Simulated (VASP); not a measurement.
## TmIr under changes of volume

One of the cells (19.225 Å³/atom); the others are scaled copies at fixed shape and fractional positions:

```
Ir Tm
1.0
     3.37521    0.00000    0.00000
     0.00000    3.37521    0.00000
     0.00000    0.00000    3.37521
Ir Tm
1 1
Direct
  0.00000 0.00000 0.00000
  0.50000 0.50000 0.50000
```

| Quantity | Value |
| --- | --- |
| Program | VASP 6.6.1 |
| Functional | PBE |
| Potentials or basis | VASP PAW PBE potentials, release 64 (Ir, Tm) |
| Cutoff | 520 eV |
| k mesh | 8 × 8 × 8 |
| Occupations | fermi-dirac, width 0.05 eV |
| Spin | collinear spin, ferromagnetic start |
| Starting moments | [0.6, 2.0] μB |

| volume (Å³/atom) | energy over the lowest point (meV/atom) | pressure (GPa) |
| --- | --- | --- |
| 17.717 | 78.33 | 14.9 |
| 18.094 | 48.01 | 11.2 |
| 18.471 | 25.83 | 7.9 |
| 19.225 | ? | ? |
| 19.602 | 0.00 | -0.1 |
| 19.979 | 2.57 | -1.9 |

What does the run at 19.225 Å³/atom give?

Energy over the lowest point 2.60 meV/atom; pressure 2.4 GPa.

Worked out: A Birch-Murnaghan fit of order 3 (a polynomial in V^(-2/3)) to the other rows has its minimum at 19.60 Å³/atom with B0 = V·E''(V) = 114 GPa and B' = 4.9. It gives 2.58 meV/atom at 19.225 Å³/atom, against the run's 2.60, and -dE/dV = 2.3 GPa, against 2.4.

Energies are extrapolated to zero smearing.

Caveats: the magnetic or orbital state may not be the lowest; without U or exact exchange the f levels are misplaced, which can shift volumes.

Time and hardware: 6 timed runs behind this (PBE equation of state; inputs of 2 atoms) took 2.3 to 3 min of wall time each (median 2.7 min), on one MPI rank of AMD EPYC 9R45 (Zen 5). Launch command: `mpirun -np 1 vasp_std > vasp.out`. The hosts were shared with other jobs.
